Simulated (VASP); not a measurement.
# HfTaN2 (R-3m) in VASP: single point with r2SCAN

Aim: the single point of HfTaN2 with r2SCAN.

All numbers are computed with VASP 6.6.1; they aren't measurements. Logs are shortened: lines on timing, memory, paths and dates and some standing lists are left out, and cuts for length are marked.

### 1 The cell of the first run

Symmetry: R-3m, No. 166, trigonal system. Conventional cell: a = 3.173 Å, b = 3.173 Å, c = 15.403 Å, α = 90.00°, β = 90.00°, γ = 120.00°. Hf (site symmetry -3m) has 6 N at 2.23 Å within 3.0 Å. Within 3.0 Å of Ta (site symmetry -3m) lie 6 N at 2.24 Å. N (site symmetry 3m) has 3 Hf at 2.23 Å and 3 Ta at 2.24 Å within 3.0 Å.

### 2 Single point, r2SCAN

POSCAR reads:

```
HfTaN2
1.0
    1.5863159900      0.9158599600      5.1343890900
   -1.5863159900      0.9158599600      5.1343890900
    0.0000000000     -1.8317199200      5.1343890900
Hf Ta N
1 1 2
Direct
    0.0000000000      0.0000000000      0.0000000000
    0.4999999997      0.4999999997      0.4999999997
    0.2502979999      0.2502979999      0.2502979999
    0.7497019994      0.7497019994      0.7497019994
```

INCAR.step1 reads:

```
PREC     = Accurate       # precision mode
ENCUT    = 520            # plane-wave cutoff, eV
ISMEAR   = -1             # smearing method
SIGMA    = 0.1            # smearing width, eV
LREAL    = F              # projectors in reciprocal space
LASPH    = T              # aspherical terms in the spheres
NELM     = 100            # most SCF steps
NBANDS   = 24             # bands
GGA      = PE             # functional
ALGO     = Normal         # electronic algorithm
EDIFF    = 1E-4           # SCF threshold, eV
LWAVE    = T              # write WAVECAR
LCHARG   = F              # write CHGCAR
```

INCAR.step2 reads:

```
PREC     = Accurate       # precision mode
ENCUT    = 520            # plane-wave cutoff, eV
EDIFF    = 1E-6           # SCF threshold, eV
ISMEAR   = -1             # smearing method
SIGMA    = 0.1            # smearing width, eV
LREAL    = F              # projectors in reciprocal space
LASPH    = T              # aspherical terms in the spheres
NELM     = 100            # most SCF steps
ALGO     = Normal         # electronic algorithm
ISIF     = 2              # what is computed and relaxed
LWAVE    = F              # write WAVECAR
LCHARG   = T              # write CHGCAR
METAGGA  = R2SCAN         # meta-GGA
LMIXTAU  = T            
LELF     = T              # ELF
LVHAR    = T            
NBANDS   = 24             # bands
ISTART   = 1
```

KPOINTS reads:

```
regular mesh
0
Gamma
  8 8 8
```

Potentials or basis: VASP PAW PBE potentials, release 64 (Hf_pv, Ta_pv, N).

Launch:

```
cat potpaw_PBE.64/Hf_pv/POTCAR potpaw_PBE.64/Ta_pv/POTCAR potpaw_PBE.64/N/POTCAR > POTCAR
cp INCAR.step1 INCAR
mpirun -np 1 vasp_std > vasp.out
cp INCAR.step2 INCAR
mpirun -np 1 vasp_std > vasp.out
```

OUTCAR:

```text
PREC = Accurate
   ENCUT = 520
   EDIFF = 1E-6
   ISMEAR = -1
   LREAL = F
   LASPH = T
   NELM = 100
   ISIF = 2
   METAGGA = R2SCAN
   ISTART = 1

 ion  position               nearest neighbor table
   1  0.000  0.000  0.000-   4 2.23   4 2.23   4 2.23   3 2.23   3 2.23   3 2.23   2 3.15   2 3.15
                             2 3.15   2 3.15   2 3.15   2 3.15
   2  0.500  0.500  0.500-   3 2.24   4 2.24   3 2.24   3 2.24   4 2.24   4 2.24   1 3.15   1 3.15
                             1 3.15   1 3.15   1 3.15   1 3.15
   3  0.250  0.250  0.250-   1 2.23   1 2.23   1 2.23   2 2.24   2 2.24   2 2.24
   4  0.750  0.750  0.750-   1 2.23   1 2.23   1 2.23   2 2.24   2 2.24   2 2.24

  LATTYP: Found a trigonal (rhomboedric) cell.
 ALAT       =     5.4513437989
 COS(alpha) =     0.8306433499

  Lattice vectors:

 A1 = (   1.5863159900,   0.9158599600,   5.1343890900)
 A2 = (  -1.5863159900,   0.9158599600,   5.1343890900)
 A3 = (   0.0000000000,  -1.8317199200,   5.1343890900)

Analysis of symmetry for initial positions (statically):
=====================================================================
 Subroutine PRICEL returns:
 Original cell was already a primitive cell.

 Routine SETGRP: Setting up the symmetry group for a
 trigonal (rhombohedral) supercell.

 Subroutine GETGRP returns: Found 12 space group operations
 (whereof 12 operations were pure point group operations)
 out of a pool of 12 trial point group operations.

The static configuration has the point symmetry D_3d.

Analysis of symmetry for dynamics (positions and initial velocities):
=====================================================================
 Subroutine PRICEL returns:
 Original cell was already a primitive cell.

 Routine SETGRP: Setting up the symmetry group for a
 trigonal (rhombohedral) supercell.

 Subroutine GETGRP returns: Found 12 space group operations
 (whereof 12 operations were pure point group operations)
 out of a pool of 12 trial point group operations.

The dynamic configuration has the point symmetry D_3d.

 Subroutine INISYM returns: Found 12 space group operations
 (whereof 12 operations are pure point group operations),
 and found     1 'primitive' translations

----------------------------------------------------------------------------------------

                                     Primitive cell

  volume of cell :      44.7568

  direct lattice vectors                    reciprocal lattice vectors
     1.586315990  0.915859960  5.134389090     0.315195713  0.181978331  0.064921713
    -1.586315990  0.915859960  5.134389090    -0.315195713  0.181978331  0.064921713
     0.000000000 -1.831719920  5.134389090     0.000000000 -0.363956661  0.064921713

  length of vectors
     5.451343799  5.451343799  5.451343797     0.369701608  0.369701608  0.369701610

  position of ions in fractional coordinates (direct lattice)
     0.000000000  0.000000000  0.000000000
     0.500000000  0.500000000  0.500000000
     0.250298000  0.250298000  0.250298000
     0.749701999  0.749701999  0.749701999

  ion indices of the primitive-cell ions
   primitive index   ion index
                 1           1
                 2           2
                 3           3
                 4           4

----------------------------------------------------------------------------------------

 KPOINTS: regular mesh

Automatic generation of k-mesh.
 Grid dimensions read from file:
 generate k-points for:    8    8    8

 Generating k-lattice:

  Cartesian coordinates                     Fractional coordinates (reciprocal lattice)
     0.039399464  0.022747291  0.008115214     0.125000000  0.000000000  0.000000000
    -0.039399464  0.022747291  0.008115214     0.000000000  0.125000000  0.000000000
     0.000000000 -0.045494583  0.008115214     0.000000000  0.000000000  0.125000000

  Length of vectors
     0.046212701  0.046212701  0.046212701

  Shift w.r.t. Gamma in fractional coordinates (k-lattice)
     0.000000000  0.000000000  0.000000000

 Subroutine IBZKPT returns following result:
 ===========================================

 Found     65 irreducible k-points:

 Following reciprocal coordinates:
            Coordinates               Weight
  0.000000  0.000000  0.000000      1.000000
  0.125000 -0.000000 -0.000000      6.000000
  0.250000 -0.000000 -0.000000      6.000000
  0.375000 -0.000000 -0.000000      6.000000
  0.500000 -0.000000 -0.000000      3.000000
  0.125000  0.125000 -0.000000      6.000000
[... 16 lines left out ...]
  0.250000  0.125000  0.125000      6.000000
  0.375000  0.125000  0.125000      6.000000
 [... further k-points ...]
   k-points           NKPTS =     65   k-points in BZ     NKDIM =     65   number of bands    NBANDS=     24
   number of dos      NEDOS =    301   number of ions     NIONS =      4
   total plane-waves  NPLWV =  74088
   dimension x,y,z NGX =    42 NGY =   42 NGZ =   42
   dimension x,y,z NGXF=    84 NGYF=   84 NGZF=   84
   ions per type =               1   1   2
   NGX,Y,Z   is equivalent  to a cutoff of  12.81, 12.81, 12.81 a.u.
   NGXF,Y,Z  is equivalent  to a cutoff of  25.62, 25.62, 25.62 a.u.
 SYSTEM =  unknown system
   PREC   = accura    normal or accurate (medium, high low for compatibility)
   ISTART =      1    job   : 0-new  1-cont  2-samecut
   ICHARG =      0    charge: 1-file 2-atom 10-const
   ISPIN  =      1    spin polarized calculation?
   LNONCOLLINEAR =      F non collinear calculations
   LSORBIT =      F    spin-orbit coupling
   LASPH  =      T    aspherical Exc in radial PAW
   ENCUT  =  520.0 eV  38.22 Ry    6.18 a.u.  10.14 10.14 10.14*2*pi/ulx,y,z
   NELM   =    100;   NELMIN=  2; NELMDL=  0     # of ELM steps
   EDIFF  = 0.1E-05   stopping-criterion for ELM
   LREAL  =      F    real-space projection
   EDIFFG = 0.1E-04   stopping-criterion for IOM
   NSW    =      0    number of steps for IOM
   IBRION =     -1    ionic relax: 0-MD 1-quasi-New 2-CG
   NFREE  =      0    steps in history (QN), initial steepest desc. (CG)
   ISIF   =      2    stress and relaxation
   ISYM   =      2    0-nonsym 1-usesym 2-fastsym
   POTIM  = 0.5000    time-step for ionic-motion
   TEBEG  =    0.0;   TEEND  =   0.0 temperature during run
   PSTRESS=    0.0 pullay stress
   NELECT =      31.0000    total number of electrons
   NUPDOWN=      -1.0000    fix difference up-down
   EMIN   =  10.00;   EMAX   =-10.00  energy-range for DOS
   EFERMI =   0.00;   METHOD = LEGACY
   ISMEAR =    -1;   SIGMA  =   0.10  broadening in eV -4-tet -1-fermi 0-gaus
   EFERMI_NEDOS =   21; number of points for ismear=-14 and -15
   IALGO  =     38    algorithm
   IMIX   =      4    mixing-type and parameters
     AMIX     =   0.40;   BMIX     =  1.00
     AMIX_MAG =   1.60;   BMIX_MAG =  1.00
  volume/ion in A,a.u.               =      11.19        75.51
  Fermi-wavevector in a.u.,A,eV,Ry     =   1.448469  2.737209 28.545862  2.098062
  Thomas-Fermi vector in A             =   2.566306
   LORBIT       =      0    0 simple, 1 ext, 2 COOP (PROOUT), +10 PAW based schemes
   METAGGA = R2SCAN    functional components
   LHFCALC =     F    Hartree Fock is set to
   AEXX    =    0.0000 exact exchange contribution
   IVDW    =     0    specifies the selected vdW correction
   LEPSILON=     F    determine dielectric tensor
   LRPA    =     F    only Hartree local field effects (RPA)
 non-spin polarized calculation
  energy-cutoff  :      520.00
  volume of cell :       44.76
 maximum number of plane-waves:      1220
 NGX is ok and might be reduce to    42
   NGX = 21   NGY = 21   NGZ = 21

 number of electron      31.0000002 magnetization

 Free energy of the ion-electron system (eV)
  ---------------------------------------------------
  ext. energy  EPLUGINS =         0.00000000
  ---------------------------------------------------
  free energy    TOTEN  =      -118.01307516 eV

  energy without entropy =     -117.97456571  energy(sigma->0) =     -117.99382043

 E-fermi :   8.9277     XC(G=0): -13.9364

 val. band max:        8.9125636209   @ k =  -0.1250   0.1250   0.1250
 cond. band min:       9.0202157487   @ k =   0.5000   0.3750   0.3750
 fundamental gap:      0.1076521278
 Fermi energy:         8.9277210294

 k-point     1 :       0.0000    0.0000    0.0000
  band No.  band energies     occupation
      1     -28.4191      2.00000
      2     -28.0876      2.00000
      3     -28.0876      2.00000
      4     -24.2961      2.00000
      5     -23.8449      2.00000
      6     -23.8449      2.00000
[... 16 lines left out ...]
     23      11.9439      0.00000
     24      13.2351      0.00000

 k-point     2 :       0.1250   -0.0000   -0.0000
  band No.  band energies     occupation
      1     -28.3974      2.00000
      2     -28.1683      2.00000
      3     -28.1051      2.00000
      4     -24.2795      2.00000
      5     -23.9663      2.00000
      6     -23.8696      2.00000
[... 16 lines left out ...]
     23      12.2868      0.00000
     24      14.6445      0.00000

 k-point     3 :       0.2500   -0.0000   -0.0000
  band No.  band energies     occupation
      1     -28.3621      2.00000
      2     -28.3409      2.00000
      3     -28.1471      2.00000
      4     -24.2569      2.00000
      5     -24.2284      2.00000
      6     -23.9287      2.00000
[... 16 lines left out ...]
     23      13.9919      0.00000
     24      15.6461      0.00000

 k-point     4 :       0.3750   -0.0000   -0.0000
  band No.  band energies     occupation
      1     -28.5425      2.00000
      2     -28.2911      2.00000
      3     -28.1887      2.00000
      4     -24.5150      2.00000
      5     -24.1925      2.00000
      6     -23.9872      2.00000
[... 16 lines left out ...]
     23      14.1780      0.00000
     24      16.0674      0.00000

 k-point     5 :       0.5000   -0.0000   -0.0000
  band No.  band energies     occupation
      1     -28.6168      2.00000
      2     -28.2692      2.00000
      3     -28.2059      2.00000
      4     -24.6213      2.00000
      5     -24.1738      2.00000
      6     -24.0111      2.00000
[... 16 lines left out ...]
     23      15.3140      0.00000
     24      15.3395      0.00000

 k-point     6 :       0.1250    0.1250   -0.0000
  band No.  band energies     occupation
      1     -28.3962      2.00000
      2     -28.1684      2.00000
      3     -28.1053      2.00000
      4     -24.2824      2.00000
      5     -23.9658      2.00000
      6     -23.8692      2.00000
[... 16 lines left out ...]
     23      12.1587      0.00000
     24      14.5101      0.00000
[... 379 lines left out ...]
 k-point    21 :       0.5000    0.5000   -0.0000
  band No.  band energies     occupation
      1     -28.6273      2.00000
      2     -28.2834      2.00000
      3     -28.2076      2.00000
      4     -24.5950      2.00000
      5     -24.1480      2.00000
      6     -24.0069      2.00000
[... 16 lines left out ...]
     23      13.9482      0.00000
     24      16.5189      0.00000

 k-point    22 :       0.1250    0.1250    0.1250
  band No.  band energies     occupation
      1     -28.4142      2.00000
      2     -28.0876      2.00000
      3     -28.0876      2.00000
      4     -24.3071      2.00000
      5     -23.8450      2.00000
      6     -23.8450      2.00000
[... 16 lines left out ...]
     23      11.7179      0.00000
     24      13.7750      0.00000

 k-point    23 :       0.2500    0.1250    0.1250
  band No.  band energies     occupation
      1     -28.3908      2.00000
      2     -28.1686      2.00000
      3     -28.1050      2.00000
      4     -24.2941      2.00000
      5     -23.9654      2.00000
      6     -23.8700      2.00000
[... 16 lines left out ...]
     23      13.2164      0.00000
     24      14.4561      0.00000

 k-point    24 :       0.3750    0.1250    0.1250
  band No.  band energies     occupation
      1     -28.3647      2.00000
      2     -28.3344      2.00000
      3     -28.1470      2.00000
      4     -24.2532      2.00000
      5     -24.2400      2.00000
      6     -23.9291      2.00000
[... 16 lines left out ...]
     23      13.2872      0.00000
     24      16.4611      0.00000

 [... further k-points ...]
[... 5 lines left out ...]
  --------------------------------------------------------------------------------------
  -------------------------------------------------------------------------------------
  Total       -1.3385651     -1.3385651     -0.7279170      0.0000000     -0.0000000     -0.0000000
  in kB      -47.9171842    -47.9171838    -26.0575520      0.0000000     -0.0000000     -0.0000000
  external PRESSURE =     -40.6306400 kB  Pullay stress =       0.0000000 kB

 VOLUME and BASIS-vectors are now :
 -----------------------------------------------------------------------------
  energy-cutoff  :      520.00
  volume of cell :       44.76
      direct lattice vectors                 reciprocal lattice vectors
     1.586315990  0.915859960  5.134389090     0.315195713  0.181978331  0.064921713
    -1.586315990  0.915859960  5.134389090    -0.315195713  0.181978331  0.064921713
     0.000000000 -1.831719920  5.134389090     0.000000000 -0.363956661  0.064921713

 POSITION                                       TOTAL-FORCE (eV/Angst)
 -----------------------------------------------------------------------------------
      0.00000      0.00000      0.00000         0.000000      0.000000     -0.000000
      0.00000      0.00000      7.70158         0.000000      0.000000     -0.000000
      0.00000      0.00000      3.85538         0.000000     -0.000000      0.089900
      0.00000      0.00000     11.54779         0.000000      0.000000     -0.089900
 -----------------------------------------------------------------------------------
    total drift:                               -0.000000     -0.000000      0.000008

  FREE ENERGIE OF THE ION-ELECTRON SYSTEM (eV)
  ---------------------------------------------------
  free  energy   TOTEN  =      -118.0130751586 eV

  energy  without entropy=     -117.9745657077  energy(sigma->0) =     -117.99382043
```

Run time: 18 min. Hardware: 1 thread of AMD EPYC 7R43 (Zen 3), shared host; peak memory 0.29 GiB.

What came out:

```yaml
Free_energy: -118.0131 eV
Pressure: -4.1 GPa
Largest_force: 0.090 eV/Å
Band_gap_on_the_k_mesh: zero (an odd number of electrons rules out a gap without spin polarisation)
```

Forces on the atoms (eV/Å):
```
Hf   0.000  0.000  0.000
Ta   0.000  0.000  0.000
N    0.000  0.000  0.090
N    0.000  0.000 -0.090
```

Caveat: the PAW data sets were made with another functional, which shifts forces and pressure a little; spin-orbit coupling is left out, which moves the levels of the heavy elements.
